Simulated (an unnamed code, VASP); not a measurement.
# Ti9Al44O84 (glassy 29TiO2-71Al2O3 (mol %)) in two plane-wave programs

Aim: how closely do two programs agree when they are given the same cell, functional and k mesh? Of the first pair: The structure shown is the start of the unnamed-code relaxation below; VASP solves that cell, so the two are compared at the walk's first step.

Main program and level: unnamed code; plane waves, with VASP 6.6.1 beside it; PBE.

**1. Starting point**

The cell holds 137 atoms: 9 Ti, 44 Al and 84 O. Its edges and angles: a = 11.916 Å, b = 11.723 Å, c = 11.617 Å, α = 88.0°, β = 89.4°, γ = 89.6°. As first built, before any earlier steps moved the atoms or strained the cell (in the runner's words): 137 atoms (9 Ti, 44 Al, 84 O) placed at random at 3.12 g/cm^3, melted at 4000 K for 10 ps at fixed volume with the Morse and Coulomb pair potential with partial charges (Pedone, Malavasi, Menziani, Cormack and Segre, J. Phys. Chem. B 110, 11780 (2006)). Quenched from 4000 K to 300 K at 1000 K/ps and fixed volume, held 10 ps at zero pressure.

**2. The unnamed code: relaxation, PBE**

The unnamed code runs on its default PAW (the set named soft_2) files.

The two programs are compared at the cell with which this relaxation starts, whose forces are those of its first step.

Contents of input.yaml:

```yaml
crystal:
  lattice:
    - [11.91536, 0.04177, 0.05775]
    - [0.04177, 11.72088, 0.20624]
    - [0.05775, 0.20624, 11.61455]
  atoms:
    - { symbol: Ti, position: [0.36728, 0.73565, 0.83342] }
    - { symbol: Ti, position: [0.07146, 0.91486, 0.37785] }
    - { symbol: Ti, position: [0.39267, 0.20817, 0.40041] }
    - { symbol: Ti, position: [0.79741, 0.5792, 0.2057] }
    - { symbol: Ti, position: [0.028, 0.50611, 0.64068] }
    - { symbol: Ti, position: [0.00085, 0.81848, 0.87951] }
    - { symbol: Ti, position: [0.59251, 0.24541, 0.97803] }
    - { symbol: Ti, position: [0.42355, 0.79811, 0.37828] }
    - { symbol: Ti, position: [0.37335, 0.37564, 0.6639] }
    - { symbol: Al, position: [0.34417, 0.96853, 0.97411] }
    - { symbol: Al, position: [0.84711, 0.29268, 0.2943] }
    - { symbol: Al, position: [0.00606, 0.4653, 0.13046] }
    - { symbol: Al, position: [0.86326, 0.28256, 0.05641] }
    - { symbol: Al, position: [0.68843, 0.83307, 0.28085] }
    - { symbol: Al, position: [0.38937, 0.99009, 0.19585] }
    - { symbol: Al, position: [0.11311, 0.29574, 0.7611] }
    - { symbol: Al, position: [0.05922, 0.72347, 0.15852] }
    - { symbol: Al, position: [0.15682, 0.33514, 0.03072] }
    - { symbol: Al, position: [0.834, 0.71509, 0.68744] }
    - { symbol: Al, position: [0.59018, 0.89661, 0.73488] }
    - { symbol: Al, position: [0.36312, 0.26208, 0.14681] }
    - { symbol: Al, position: [0.2523, 0.52305, 0.19875] }
    - { symbol: Al, position: [0.83435, 0.9196, 0.51166] }
    - { symbol: Al, position: [0.76804, 0.06859, 0.67247] }
    - { symbol: Al, position: [0.13178, 0.7877, 0.65209] }
    - { symbol: Al, position: [0.69688, 0.10671, 0.162] }
    - { symbol: Al, position: [0.34434, 0.22414, 0.865] }
    - { symbol: Al, position: [0.39494, 0.46067, 0.95171] }
    - { symbol: Al, position: [0.95513, 0.13902, 0.43599] }
    - { symbol: Al, position: [0.53678, 0.6245, 0.20776] }
[... 101 atom lines left out ...]
    - { symbol: O, position: [0.00657, 0.32659, 0.0584] }
    - { symbol: O, position: [0.69409, 0.34083, 0.32956] }
    - { symbol: O, position: [0.72681, 0.82633, 0.43012] }
    - { symbol: O, position: [0.7254, 0.33951, 0.01523] }
    - { symbol: O, position: [0.7767, 0.55297, 0.36104] }
    - { symbol: O, position: [0.89491, 0.79757, 0.57999] }
kpoints:
  mp_grid: { grid: [1, 1, 1] }
hamiltonian:
  xc: pbe
scf:
  occupations: { method: fixed }
output:
  forces: true
  eigenvalues: true
  stress: true
relax:
  f_tol: 0.05
  max_steps: 70
```

The run is started by

```console
$ dft run input.yaml --threads 4 --pin off --max-ram 8192MiB --backend cpu --events-out ev --progress --plain --runs-dir out
```

Numbers of over 12 decimals in the logs are rounded to 6 here.

The log of the run:

```text
Warning: output.stress: scf.convergence.dr2_threshold = 1e-7 eV (the SCF's general default) is looser than the 1.08e-8 eV advised for a printed stress (1e-10 eV for each atom of the cell: 137, of which 108 are counted). What an SCF threshold leaves in a stress goes as its square root, and in the free energy as the threshold itself, and one threshold admits the most on a small cell: [figures from the program's tests c [...]
Engine: dft, x86_64-unknown-linux-gnu
Pseudopotentials: kind: paw
Pseudopotential: Ti, paw, valence charge 12, recommended cutoff 420 eV (normal), Ti.paw
Pseudopotential: Al, paw, valence charge 3, recommended cutoff 420 eV (normal), Al.paw
Pseudopotential: O, paw, valence charge 6, recommended cutoff 420 eV (normal), O.paw
Functional definition: PBE
  parameter kappa = 0.804
  parameter beta = 0.066725
  exchange = pbe_x(kappa = kappa, mu = beta*pi^2/3)
  correlation = pbe_c(beta = beta)
Crystal: 137 atoms, lattice volume = 1621.506 Å³
Basis set: ecut = 420 eV, 31685 PW (Γ), exchange–correlation on 160×160×160 points (8 copies of the dense FFT grid, shifted against one another)
Bands: 509, of which v1, the nominal top of the filled ones, is band 372 counted from 1 (371 counted from 0)
Symmetry: 1 space group operations
Space group: P1 (ITA 1), of the structure as read, at distance tolerance 1.2e-4 Å
k-points: 1
Non-local potential: Ti, projectors of the file, l = 0: 3, l = 1: 2, l = 2: 3, l = 3: 1
Non-local potential: Al, projectors of the file, l = 0: 2, l = 1: 2, l = 2: 1
Non-local potential: O, projectors of the file, l = 0: 2, l = 1: 2, l = 2: 1
PAW form: soft (Blöchl's): semilocal exchange-correlation on the pseudo side does not see the compensation charge
PAW one-centre angular grid: Ti, 590 points (default); XC on 64 Gauss nodes
PAW one-centre angular grid: Al, 110 points (default); XC on 64 Gauss nodes
PAW one-centre angular grid: O, 110 points (default); XC on 64 Gauss nodes
Initial density: superposition of atomic densities (neutral atoms: chi_scale 0, normalization atom), corrected by the library's trained network
Initial wavefunctions: pseudopotential atomic-orbital guess
Functional: x = pbe(κ = 0.804, μ = 0.219515), c = pbe(β = 0.066725)
SCF iter   1: F=—  HF=-93992.129807 eV  |F-HF|=—  |Δ(HF+E_count)|=         —  Δρ=3.59e-3  dr2=3.41e-1  ethr=1.77e-3  ⟨swp⟩=4.0  Hψ=1783  notcnv=0  defer=131
preconditioner: auto → Resta (q_TF=auto, 2.396 Å⁻¹)  ε∞=4.2  [insulator: Δε(μ)=2.302 eV  Ē_g=13.299 eV  n_scr=378 (ndim 8)  ℏωp=23.9 eV  f_vac=0.066  ε∞_Penn≈4.2]
SCF iter   2: F=—  HF=-93992.086494 eV  |F-HF|=—  |Δ(HF+E_count)|=   4.33e-2  Δρ=2.12e-3  dr2=8.59e-2  ethr=4.58e-5  ⟨swp⟩=3.0  Hψ=957  notcnv=0  defer=131
SCF iter   3: F=—  HF=-93992.080691 eV  |F-HF|=—  |Δ(HF+E_count)|=   5.80e-3  Δρ=1.21e-3  dr2=4.19e-2  ethr=1.15e-5  ⟨swp⟩=2.0  Hψ=646  notcnv=0  defer=135
SCF iter   4: F=—  HF=-93992.076865 eV  |F-HF|=—  |Δ(HF+E_count)|=   3.83e-3  Δρ=7.72e-4  dr2=1.27e-2  ethr=5.63e-6  ⟨swp⟩=2.0  Hψ=860  notcnv=0  defer=135
SCF iter   5: F=—  HF=-93992.075018 eV  |F-HF|=—  |Δ(HF+E_count)|=   1.85e-3  Δρ=2.66e-4  dr2=1.28e-3  ethr=1.71e-6  ⟨swp⟩=2.0  Hψ=750  notcnv=0  defer=135
SCF iter   6: F=—  HF=-93992.075093 eV  |F-HF|=—  |Δ(HF+E_count)|=   7.53e-5  Δρ=1.91e-4  dr2=6.63e-4  ethr=1.72e-7  ⟨swp⟩=2.0  Hψ=748  notcnv=0  defer=135
SCF iter   7: F=—  HF=-93992.075056 eV  |F-HF|=—  |Δ(HF+E_count)|=   3.69e-5  Δρ=6.35e-5  dr2=7.27e-5  ethr=8.91e-8  ⟨swp⟩=2.0  Hψ=745  notcnv=0  defer=135
SCF iter   8: F=-93992.075071 eV  HF=-93992.075067 eV  |F-HF|=4.01e-6  |Δ(HF+E_count)|=   1.12e-5  Δρ=2.56e-5  dr2=1.26e-5  ethr=8.40e-9  ⟨swp⟩=17.0  Hψ=2800  notcnv=0
SCF 1 converged in 8 iterations: F = -93992.075071 eV  dr2 = 1.26e-5
  greatest PAW one-centre occupation: 0.999 electrons in one spin orbital (limit 2), on the Ti atom at site 8 (counted from 0), in its partial waves of l = 0
[...]
- { symbol: Al, position: [0.752222, 0.981286, 0.928568] }
    - { symbol: Al, position: [0.151293, 0.094488, 0.141217] }
    - { symbol: Al, position: [0.363462, 0.069108, 0.687775] }
    - { symbol: Al, position: [0.549090, 0.021919, 0.506260] }
    - { symbol: Al, position: [0.650775, 0.743243, 0.535156] }
    - { symbol: Al, position: [0.980882, 0.095229, 0.908596] }
    - { symbol: Al, position: [0.591399, 0.366655, 0.224859] }
    - { symbol: Al, position: [0.544969, 0.844346, -0.000582676] }
    - { symbol: Al, position: [0.668619, 0.495970, 0.461195] }
    - { symbol: Al, position: [0.337837, 0.737079, 0.120820] }
    - { symbol: Al, position: [0.215505, 0.572055, 0.487855] }
    - { symbol: Al, position: [0.117755, 0.361933, 0.372266] }
    - { symbol: Al, position: [0.857057, 0.300976, 0.775878] }
    - { symbol: Al, position: [0.591790, 0.573759, 0.716668] }
    - { symbol: Al, position: [0.060342, 0.019711, 0.655254] }
    - { symbol: Al, position: [0.414236, 0.449362, 0.398139] }
    - { symbol: Al, position: [0.166588, 0.557180, 0.891390] }
    - { symbol: Al, position: [0.208953, 0.172766, 0.543870] }
    - { symbol: Al, position: [0.749803, 0.698623, 0.933546] }
    - { symbol: Al, position: [0.680747, 0.246901, 0.454666] }
    - { symbol: Al, position: [0.648871, 0.329306, 0.707605] }
    - { symbol: Al, position: [0.382680, 0.678382, 0.596842] }
    - { symbol: Al, position: [0.695808, 0.475313, 0.935295] }
    - { symbol: O, position: [0.315007, 0.814884, 0.970516] }
    - { symbol: O, position: [0.401585, 0.217889, 0.714198] }
    - { symbol: O, position: [0.212417, 0.292073, 0.641272] }
    - { symbol: O, position: [0.899264, 0.014604, 0.623794] }
    - { symbol: O, position: [0.352750, 0.384655, 0.832030] }
    - { symbol: O, position: [0.412954, 0.335750, 0.504979] }
    - { symbol: O, position: [0.386968, 0.134726, 0.245321] }
    - { symbol: O, position: [0.766424, 0.215665, 0.690086] }
    - { symbol: O, position: [0.923551, 0.989224, 0.400124] }
    - { symbol: O, position: [0.535937, 0.525623, 0.400318] }
    - { symbol: O, position: [0.306968, 0.713028, 0.460724] }
    - { symbol: O, position: [0.071419, 0.879377, 0.741387] }
    - { symbol: O, position: [0.755940, 0.732457, 0.197236] }
    - { symbol: O, position: [0.862446, 0.743089, 0.839746] }
    - { symbol: O, position: [0.546810, 0.430015, 0.962220] }
    - { symbol: O, position: [0.591833, 0.239248, 0.828128] }
    - { symbol: O, position: [0.117032, 0.894861, 0.520423] }
    - { symbol: O, position: [0.278336, 0.500825, 0.363248] }
    - { symbol: O, position: [0.352986, 0.848994, 0.231599] }
    - { symbol: O, position: [0.473314, 0.940534, 0.404307] }
    - { symbol: O, position: [0.421124, 0.234197, 0.00117644] }
    - { symbol: O, position: [0.821203, 0.192747, 0.180016] }
    - { symbol: O, position: [0.531321, 0.434002, 0.699459] }
    - { symbol: O, position: [0.028973, 0.820649, 0.033793] }
[...]
- { symbol: O, position: [0.321121, 0.592518, 0.911122] }
    - { symbol: O, position: [0.098354, 0.688540, 0.866303] }
    - { symbol: O, position: [-0.012058, 0.333246, 0.061130] }
    - { symbol: O, position: [0.694808, 0.339300, 0.329990] }
    - { symbol: O, position: [0.720192, 0.832067, 0.429723] }
    - { symbol: O, position: [0.729679, 0.340912, 0.010589] }
    - { symbol: O, position: [0.768014, 0.560319, 0.363618] }
    - { symbol: O, position: [0.881467, 0.792451, 0.574929] }
```

Wall time 4.4 min (4 threads of Intel Xeon Platinum 8259CL at 2.50GHz (Skylake/Cascade Lake), shared host); peak memory 2.5 GiB.

The column dr2 measures how far the density is from self-consistency, as an energy; F and HF (Harris–Foulkes) agree once it is small.

**3. VASP: single point, PBE, start cell, pair 1**

The same cell, functional and mesh now go to VASP, with its own data sets.

Lines of VASP's logs that name or quote its potential files are left out.

Contents of INCAR:

```
SYSTEM = Ti9Al44O84
PREC = Accurate
ENCUT = 520
EDIFF = 1E-06
NELM = 120
ISMEAR = 0
SIGMA = 0.01
LREAL = Auto
ALGO = Normal
GGA = PE
NBANDS = 467
LASPH = .TRUE.
LORBIT = 11
LWAVE = .FALSE.
LCHARG = .FALSE.
ISIF = 2
GGA_COMPAT = .FALSE.
EFERMI = MIDGAP
```

Contents of POSCAR:

```
Ti9Al44O84
1.0
   11.9153600000      0.0417700000      0.0577500000
    0.0417700000     11.7208800000      0.2062400000
    0.0577500000      0.2062400000     11.6145500000
Ti Al O
9 44 84
Direct
    0.3672773635      0.7356508045      0.8334174902
    0.0714594615      0.9148619168      0.3778529598
    0.3926680421      0.2081684602      0.4004107570
    0.7974100326      0.5792030068      0.2056984336
    0.0280025450      0.5061135880      0.6406793192
    0.0008493513      0.8184772605      0.8795130418
    0.5925098331      0.2454117887      0.9780291815
    0.4235471865      0.7981134717      0.3782787303
    0.3733474794      0.3756358825      0.6638972701
    0.3441683278      0.9685299391      0.9741121838
    0.8471065344      0.2926760370      0.2942962140
    0.0060619684      0.4653013745      0.1304558649
    0.8632588499      0.2825562378      0.0564096244
    0.6884293572      0.8330707319      0.2808486508
    0.3893741778      0.9900914950      0.1958506504
    0.1131139396      0.2957376275      0.7611035074
    0.0592198530      0.7234723538      0.1585228111
    0.1568166696      0.3351381137      0.0307222366
    0.8340017237      0.7150900986      0.6874443021
    0.5901801694      0.8966124162      0.7348799351
    0.3631173755      0.2620838778      0.1468139353
    0.2523024641      0.5230470542      0.1987469431
    0.8343466030      0.9196003491      0.5116563369
    0.7680422628      0.0685895014      0.6724668335
    0.1317828133      0.7876975397      0.6520902490
    0.6968809263      0.1067138809      0.1619990835
    0.3443440995      0.2241400916      0.8650001486
    0.3949437268      0.4606669907      0.9517100567
    0.9551297095      0.1390241110      0.4359935535
    0.5367791258      0.6245035308      0.2077569426
[... 101 atom lines left out ...]
    0.0065701751      0.3265865345      0.0583979031
    0.6940899176      0.3408309647      0.3295627751
    0.7268135355      0.8263316298      0.4301160082
    0.7254031045      0.3395102515      0.0152298089
    0.7766993576      0.5529701408      0.3610386154
    0.8949113684      0.7975682983      0.5799904760
```

Contents of KPOINTS:

```
Automatic mesh
0
Gamma
1 1 1
0 0 0
```

The projector-augmented-wave data sets are Ti_sv, Al and O (PBE family, release 64).

The run is started by

```console
$ export OMP_NUM_THREADS=3
$ mpirun -np 1 vasp_gam
```

The log of the run:

```text
[banner, memory and clock lines left out]
running    1 mpi-ranks, on    1 nodes
[...]
Offloading initialized ...    1 GPUs detected
[...]
LDA part: xc-table for (Slater+PW92), standard interpolation
 POSCAR, INCAR and KPOINTS ok, starting setup
[...]
entering main loop
       N       E                     dE             d eps       ncg     rms          rms(c)
DAV:   1     0.885487751719E+04    0.88549E+04   -0.42268E+05   934   0.167E+03
DAV:   2     0.907168409572E+02   -0.87642E+04   -0.82318E+04  1086   0.445E+02
DAV:   3    -0.115623161976E+04   -0.12469E+04   -0.12277E+04  1081   0.181E+02
DAV:   4    -0.123457289596E+04   -0.78341E+02   -0.77956E+02  1284   0.462E+01
[...]
DAV:  19    -0.104294973062E+04   -0.56798E-06   -0.23691E-05  1012   0.958E-03    0.116E-02
DAV:  20    -0.104294973189E+04   -0.12697E-05   -0.11619E-05  1052   0.721E-03    0.716E-03
DAV:  21    -0.104294973154E+04    0.35095E-06   -0.19419E-06   684   0.444E-03
   1 F= -.10429497E+04 E0= -.10429497E+04  d E =0.000000E+00
```

From OUTCAR (step 3):

```text
  Total      -48.1639832    -50.0915019    -49.8632539     -0.2612732      2.3057004      0.0257156
  in kB      -47.5898735    -49.4944164    -49.2688891     -0.2581589      2.2782167      0.0254090
[...]
5.66160     11.17640      4.80330         0.025458     -0.197522      0.136435
      5.05460      2.70410      0.10410        -0.009623      0.090182     -0.011920
      9.84640      2.27740      2.18070        -0.140533      0.198980     -0.068609
      6.38340      5.26080      8.23420         0.148038      0.022116      0.007977
      0.37930      9.44170      0.50540        -0.025630     -0.150034     -0.163590
      1.62140      0.44850      3.41520        -0.133035     -0.161058     -0.088790
      1.14970      5.53480      5.74910         0.147356      0.044801      0.011843
      5.90930     11.65200      7.76590         0.079275      0.056163     -0.035304
      9.34670      6.74090      0.36940        -0.225740      0.125027     -0.147489
     11.69140      4.28580      8.27850         0.046175      0.008058      0.196849
      1.49120      5.20360      2.77520         0.031136      0.026460      0.020053
      0.56650      1.00640      0.56120         0.115415      0.085251     -0.080212
      3.50340      9.20260      8.29340         0.081473     -0.177796      0.095382
[...]
-----------------------------------------------------------------------------------
    total drift:                               -0.044647      0.012809     -0.030568

  FREE ENERGIE OF THE ION-ELECTRON SYSTEM (eV)
  ---------------------------------------------------
  free  energy   TOTEN  =     -1042.9497315360 eV

  energy  without entropy=    -1042.9497315360  energy(sigma->0) =    -1042.94973154

[... 2 further parts left out ...]
[key lines of the parts left out:]
E-fermi :   4.4552
```

The run ends at a pressure of -4.88 GPa, with forces up to 0.34 eV/Å.

(Part 1 of 2 ends here.)

[Lines on the potential files, build, host, timing and source positions are cut from VASP's logs without a mark.]

[Logs are printed without paths, hosts, clocks, repeated set-up lines and the standing remarks that a program may print on its own settings, such as how far it seeks lower states.]

[Hosts, paths, dates, database ids (printed as entryN), source tags and the programs' standing remarks are cut or masked in the printed files.]

[VASP runs that did not converge can be left out without a line of their own.]
